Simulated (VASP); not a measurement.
# GaN (P2_1) in VASP: single point with PBE

Aim: the single point of GaN with PBE.

Program: VASP 6.6.1. These are calculated values, not measurements. Logs are shortened: lines on timing, memory, paths and dates and some standing lists are left out, and cuts for length are marked.

## Step 1: The cell of the first run

The structure is monoclinic, space group P2_1 (No. 4). Conventional cell: a = 3.218 Å, b = 5.243 Å, c = 11.223 Å, α = 90.00°, β = 96.59°, γ = 90.00°. Ga (site symmetry 1) has 4 N at 1.97 to 1.98 Å within 2.6 Å. Within 2.6 Å of Ga (site symmetry 1) lie 4 N at 1.97 to 2.35 Å. Within 2.6 Å of Ga (site symmetry 1) lie 4 N at 1.97 to 1.98 Å. Ga (site symmetry 1) has 4 N at 1.97 to 1.98 Å within 2.6 Å. Within 2.6 Å of N (site symmetry 1) lie 4 Ga at 1.97 to 1.98 Å. N (site symmetry 1) has 4 Ga at 1.97 to 2.35 Å within 2.6 Å. Within 2.6 Å of N (site symmetry 1) lie 4 Ga at 1.97 to 1.98 Å. Within 2.6 Å of N (site symmetry 1) lie 4 Ga at 1.97 to 1.98 Å.

## Step 2: Single point, PBE (the part above a cut slid along it)

INCAR reads:

```
ALGO = Normal
EDIFF = 1E-6
ENCUT = 520
GGA = PE
ISIF = 2
ISMEAR = 0
LASPH = T
LCHARG = F
LREAL = Auto
LWAVE = F
NBANDS = 86
NELM = 100
PREC = Accurate
SIGMA = 0.05
```

KPOINTS reads:

```
k-points
0
Gamma
  8 5 3
```

POSCAR reads:

```
GaN
1.0
    1.6092144556     -2.7872411973      0.0000000000
    0.0000000000      0.0000000000     -5.2430304416
   10.2989725155      4.4595859158      0.0000000000
Ga N
8 8
Direct
    0.1666666667      0.0008683130      0.8333333333
    0.9666666667      0.0008683130      0.0833333333
    0.3666666667      0.0008683130      0.3333333333
   -0.2333333333      0.0008683130      0.5833333333
    0.6333333333      0.5008683130      0.9166666667
    0.4333333333      0.5008683130      0.1666666667
    0.8333333333      0.5008683130      0.4166666667
    0.2333333333      0.5008683130      0.6666666667
    0.1666666667      0.6241316870      0.8333333333
    0.9666666667      0.6241316870      0.0833333333
    0.3666666667      0.6241316870      0.3333333333
   -0.2333333333      0.6241316870      0.5833333333
    0.6333333333      0.1241316870      0.9166666667
    0.4333333333      0.1241316870      0.1666666667
    0.8333333333      0.1241316870      0.4166666667
    0.2333333333      0.1241316870      0.6666666667
```

Potentials or basis: VASP PAW PBE potentials, release 64 (Ga_d, N).

Started as:

```
cat potpaw_PBE.64/Ga_d/POTCAR potpaw_PBE.64/N/POTCAR > POTCAR
mpirun -np 1 vasp_std > vasp.out
```

OUTCAR:

```text
EDIFF = 1E-6
   ENCUT = 520
   GGA = PE
   ISIF = 2
   ISMEAR = 0
   LASPH = T
   LREAL = Auto
   NELM = 100
   PREC = Accurate

 ion  position               nearest neighbor table
   1  0.167  0.001  0.833-  16 1.97  13 1.97  13 1.97   9 1.98   2 2.81
   2  0.967  0.001  0.083-  14 1.97  14 1.97  10 1.98   1 2.81
   3  0.367  0.001  0.333-  14 1.97  15 1.97  15 1.97  11 1.98
   4  0.767  0.001  0.583-  15 1.97  16 1.97  16 1.97  12 1.98
   5  0.633  0.501  0.917-   9 1.97   9 1.97  13 1.98   6 2.81
   6  0.433  0.501  0.167-  11 1.97  10 1.97  10 1.97  14 1.98   5 2.81
   7  0.833  0.501  0.417-  12 1.97  11 1.97  11 1.97  15 1.98
   8  0.233  0.501  0.667-   9 1.97  12 1.97  12 1.97  16 1.98
   9  0.167  0.624  0.833-   8 1.97   5 1.97   5 1.97   1 1.98
  10  0.967  0.624  0.083-   6 1.97   6 1.97   2 1.98
  11  0.367  0.624  0.333-   6 1.97   7 1.97   7 1.97   3 1.98
  12  0.767  0.624  0.583-   7 1.97   8 1.97   8 1.97   4 1.98
  13  0.633  0.124  0.917-   1 1.97   1 1.97   5 1.98
  14  0.433  0.124  0.167-   3 1.97   2 1.97   2 1.97   6 1.98
  15  0.833  0.124  0.417-   4 1.97   3 1.97   3 1.97   7 1.98
  16  0.233  0.124  0.667-   1 1.97   4 1.97   4 1.97   8 1.98

  LATTYP: Found a simple monoclinic cell.
 ALAT       =     3.2184289111
 B/A-ratio  =     1.6290651701
 C/A-ratio  =     3.4871191548
 COS(beta)  =    -0.1147078669

  Lattice vectors:

 A1 = (   1.6092144556,  -2.7872411973,   0.0000000000)
 A2 = (   0.0000000000,   0.0000000000,   5.2430304416)
 A3 = ( -10.2989725155,  -4.4595859158,   0.0000000000)

Analysis of symmetry for initial positions (statically):
=====================================================================
 Subroutine PRICEL returns:
 Original cell was already a primitive cell.

 Routine SETGRP: Setting up the symmetry group for a
 simple monoclinic supercell.

 Subroutine GETGRP returns: Found  2 space group operations
 (whereof  1 operations were pure point group operations)
 out of a pool of  4 trial point group operations.

The static configuration has the point symmetry C_1 .
 The point group associated with its full space group is C_2 .

Analysis of symmetry for dynamics (positions and initial velocities):
=====================================================================
 Subroutine PRICEL returns:
 Original cell was already a primitive cell.

 Routine SETGRP: Setting up the symmetry group for a
 simple monoclinic supercell.

 Subroutine GETGRP returns: Found  2 space group operations
 (whereof  1 operations were pure point group operations)
 out of a pool of  4 trial point group operations.

The dynamic configuration has the point symmetry C_1 .
 The point group associated with its full space group is C_2 .

 Subroutine INISYM returns: Found  2 space group operations
 (whereof  1 operations are pure point group operations),
 and found     1 'primitive' translations

----------------------------------------------------------------------------------------

                                     Primitive cell

  volume of cell :     188.1312

  direct lattice vectors                    reciprocal lattice vectors
     1.609214456 -2.787241197  0.000000000     0.124284243 -0.287022164  0.000000000
     0.000000000  0.000000000 -5.243030442     0.000000000  0.000000000 -0.190729390
    10.298972515  4.459585916  0.000000000     0.077677652  0.044847213  0.000000000

  length of vectors
     3.218428911  5.243030442 11.223045104     0.312775152  0.190729390  0.089694426

  position of ions in fractional coordinates (direct lattice)
     0.166666667  0.000868313  0.833333333
     0.966666667  0.000868313  0.083333333
     0.366666667  0.000868313  0.333333333
     0.766666667  0.000868313  0.583333333
     0.633333333  0.500868313  0.916666667
     0.433333333  0.500868313  0.166666667
[... 8 lines left out ...]
     0.833333333  0.124131687  0.416666667
     0.233333333  0.124131687  0.666666667

  ion indices of the primitive-cell ions
   primitive index   ion index
                 1           1
                 2           2
                 3           3
                 4           4
                 5           5
                 6           6
[... 8 lines left out ...]
                15          15
                16          16

----------------------------------------------------------------------------------------

 KPOINTS: k-points

Automatic generation of k-mesh.
 Grid dimensions read from file:
 generate k-points for:    8    5    3

 Generating k-lattice:

  Cartesian coordinates                     Fractional coordinates (reciprocal lattice)
     0.015535530 -0.035877770  0.000000000     0.125000000  0.000000000  0.000000000
     0.000000000  0.000000000 -0.038145878     0.000000000  0.200000000  0.000000000
     0.025892551  0.014949071  0.000000000     0.000000000  0.000000000  0.333333333

  Length of vectors
     0.039096894  0.038145878  0.029898142

  Shift w.r.t. Gamma in fractional coordinates (k-lattice)
     0.000000000  0.000000000  0.000000000

 Subroutine IBZKPT returns following result:
 ===========================================

 Found     39 irreducible k-points:

 Following reciprocal coordinates:
            Coordinates               Weight
  0.000000  0.000000  0.000000      1.000000
  0.125000  0.000000  0.000000      2.000000
  0.250000  0.000000  0.000000      2.000000
  0.375000  0.000000 -0.000000      2.000000
  0.500000  0.000000  0.000000      1.000000
  0.000000  0.200000  0.000000      2.000000
[... 16 lines left out ...]
 -0.125000  0.000000  0.333333      2.000000
  0.000000  0.200000  0.333333      4.000000
 [... further k-points ...]
   k-points           NKPTS =     39   k-points in BZ     NKDIM =     39   number of bands    NBANDS=     86
   number of dos      NEDOS =    301   number of ions     NIONS =     16
   total plane-waves  NPLWV =  80640
   dimension x,y,z NGX =    24 NGY =   40 NGZ =   84
   dimension x,y,z NGXF=    48 NGYF=   80 NGZF=  168
   ions per type =               8   8
   NGX,Y,Z   is equivalent  to a cutoff of  12.40, 12.68, 12.44 a.u.
   NGXF,Y,Z  is equivalent  to a cutoff of  24.79, 25.37, 24.89 a.u.
 SYSTEM =  unknown system
   PREC   = accura    normal or accurate (medium, high low for compatibility)
   ISTART =      0    job   : 0-new  1-cont  2-samecut
   ICHARG =      2    charge: 1-file 2-atom 10-const
   ISPIN  =      1    spin polarized calculation?
   LNONCOLLINEAR =      F non collinear calculations
   LSORBIT =      F    spin-orbit coupling
   LASPH  =      T    aspherical Exc in radial PAW
   ENCUT  =  520.0 eV  38.22 Ry    6.18 a.u.   5.98  9.75 20.87*2*pi/ulx,y,z
   NELM   =    100;   NELMIN=  2; NELMDL= -5     # of ELM steps
   EDIFF  = 0.1E-05   stopping-criterion for ELM
   LREAL  =      T    real-space projection
   EDIFFG = 0.1E-04   stopping-criterion for IOM
   NSW    =      0    number of steps for IOM
   IBRION =     -1    ionic relax: 0-MD 1-quasi-New 2-CG
   NFREE  =      0    steps in history (QN), initial steepest desc. (CG)
   ISIF   =      2    stress and relaxation
   ISYM   =      2    0-nonsym 1-usesym 2-fastsym
   POTIM  = 0.5000    time-step for ionic-motion
   TEBEG  =    0.0;   TEEND  =   0.0 temperature during run
   PSTRESS=    0.0 pullay stress
   NELECT =     144.0000    total number of electrons
   NUPDOWN=      -1.0000    fix difference up-down
   EMIN   =  10.00;   EMAX   =-10.00  energy-range for DOS
   EFERMI =   0.00;   METHOD = LEGACY
   ISMEAR =     0;   SIGMA  =   0.05  broadening in eV -4-tet -1-fermi 0-gaus
   EFERMI_NEDOS =   21; number of points for ismear=-14 and -15
   IALGO  =     38    algorithm
   IMIX   =      4    mixing-type and parameters
     AMIX     =   0.40;   BMIX     =  1.00
     AMIX_MAG =   1.60;   BMIX_MAG =  1.00
  volume/ion in A,a.u.               =      11.76        79.35
  Fermi-wavevector in a.u.,A,eV,Ry     =   1.497529  2.829920 30.512351  2.242595
  Thomas-Fermi vector in A             =   2.609406
   LORBIT       =      0    0 simple, 1 ext, 2 COOP (PROOUT), +10 PAW based schemes
   GGA     = PE    functional components
   LHFCALC =     F    Hartree Fock is set to
   AEXX    =    0.0000 exact exchange contribution
   IVDW    =     0    specifies the selected vdW correction
   LEPSILON=     F    determine dielectric tensor
   LRPA    =     F    only Hartree local field effects (RPA)
 non-spin polarized calculation
 Gauss-broadening in eV      SIGMA  =   0.05
  energy-cutoff  :      520.00
  volume of cell :      188.13
 maximum number of plane-waves:      5102
   NGX = 11   NGY = 19   NGZ = 41

 number of electron     143.9999938 magnetization

 Free energy of the ion-electron system (eV)
  ---------------------------------------------------
  ext. energy  EPLUGINS =         0.00000000
  ---------------------------------------------------
  free energy    TOTEN  =       -95.06022850 eV

  energy without entropy =      -95.06022850  energy(sigma->0) =      -95.06022850

 E-fermi :   5.6191     XC(G=0): -11.5551

 val. band max:        5.3330229570   @ k =   0.0000   0.0000   0.0000
 cond. band min:       6.3419780739   @ k =   0.0000   0.0000   0.0000
 fundamental gap:      1.0089551170
 Fermi energy:         5.6191352251

 k-point     1 :       0.0000    0.0000    0.0000
  band No.  band energies     occupation
      1     -10.6900      2.00000
      2     -10.2408      2.00000
      3     -10.2122      2.00000
      4      -9.9537      2.00000
      5      -9.8154      2.00000
      6      -9.7594      2.00000
[... 76 lines left out ...]
     83      12.4026      0.00000
     84      12.7656      0.00000

 k-point     2 :       0.1250    0.0000    0.0000
  band No.  band energies     occupation
      1     -10.5819      2.00000
      2     -10.2043      2.00000
      3     -10.1352      2.00000
      4      -9.9220      2.00000
      5      -9.7967      2.00000
      6      -9.7552      2.00000
[... 1903 lines left out ...]
     83      12.3252      0.00000
     84      12.8965      0.00000

 k-point    24 :       0.0000    0.2000    0.3333
  band No.  band energies     occupation
      1     -10.5258      2.00000
      2     -10.3640      2.00000
      3     -10.0377      2.00000
      4      -9.9296      2.00000
      5      -9.8417      2.00000
      6      -9.7776      2.00000
[... 76 lines left out ...]
     83      12.6971      0.00000
     84      12.8232      0.00000

 [... further k-points ...]

 [bands above 84 left out]

------------------------ aborting loop because EDIFF is reached ----------------------------------------

  FORCE on cell =-STRESS in cart. coord.  units (eV):
  Direction    XX          YY          ZZ          XY          YZ          ZX
  --------------------------------------------------------------------------------------
  -------------------------------------------------------------------------------------
  Total       -1.9869496      0.6749259     -2.0040593      7.0775367      0.0000000      0.0000000
  in kB      -16.9214117      5.7478552    -17.0671228     60.2742572      0.0000000      0.0000000
  external PRESSURE =      -9.4135598 kB  Pullay stress =       0.0000000 kB

 VOLUME and BASIS-vectors are now :
 -----------------------------------------------------------------------------
  energy-cutoff  :      520.00
  volume of cell :      188.13
      direct lattice vectors                 reciprocal lattice vectors
     1.609214456 -2.787241197  0.000000000     0.124284243 -0.287022164  0.000000000
     0.000000000  0.000000000 -5.243030442     0.000000000  0.000000000 -0.190729390
    10.298972515  4.459585916  0.000000000     0.077677652  0.044847213  0.000000000

 POSITION                                       TOTAL-FORCE (eV/Angst)
 -----------------------------------------------------------------------------------
      8.85068      3.25178     -0.00455        -0.491109     -0.320136      0.048141
      2.41382     -2.32270     -0.00455        -0.220834      0.679306      0.248297
      4.02304      0.46454     -0.00455         0.073599      0.092835      0.021110
      7.24147      0.46454     -0.00455         0.011883      0.022434     -0.009151
     10.45989      2.32270     -2.62607         0.220834     -0.679306      0.248297
      2.41382     -0.46454     -2.62607         0.491109      0.320136      0.048141
[... 8 lines left out ...]
      5.63225     -0.46454     -0.65083        -0.016729      0.008799      0.004598
      7.24147      2.32270     -0.65083        -0.051301     -0.102160     -0.005150
 -----------------------------------------------------------------------------------
    total drift:                                0.000066     -0.000008      0.011639

  FREE ENERGIE OF THE ION-ELECTRON SYSTEM (eV)
  ---------------------------------------------------
  free  energy   TOTEN  =       -95.0602284984 eV

  energy  without entropy=      -95.0602284984  energy(sigma->0) =      -95.06022850
```

Run time: 38 min. Hardware: 1 thread of AMD EPYC 7R13, shared host; peak memory 0.49 GiB.

What came out:

```yaml
Free_energy: -95.0602 eV
Pressure: -0.9 GPa
Largest_force: 0.829 eV/Å
Band_gap_on_the_k_mesh: 1.01 eV
```

Forces in eV/Å, atoms in the order of the input:
```
Ga  -0.491 -0.320  0.048
Ga  -0.221  0.679  0.248
Ga   0.074  0.093  0.021
Ga   0.012  0.022 -0.009
Ga   0.221 -0.679  0.248
Ga   0.491  0.320  0.048
Ga  -0.012 -0.022 -0.009
Ga  -0.074 -0.093  0.021
N   -0.250 -0.410 -0.142
N   -0.688  0.431 -0.166
N    0.051  0.102 -0.005
N    0.017 -0.009  0.005
N    0.688 -0.431 -0.166
N    0.250  0.410 -0.142
N   -0.017  0.009  0.005
N   -0.051 -0.102 -0.005
```

Caveat: the cell differs from its parent crystal (the part above a cut slid along it).
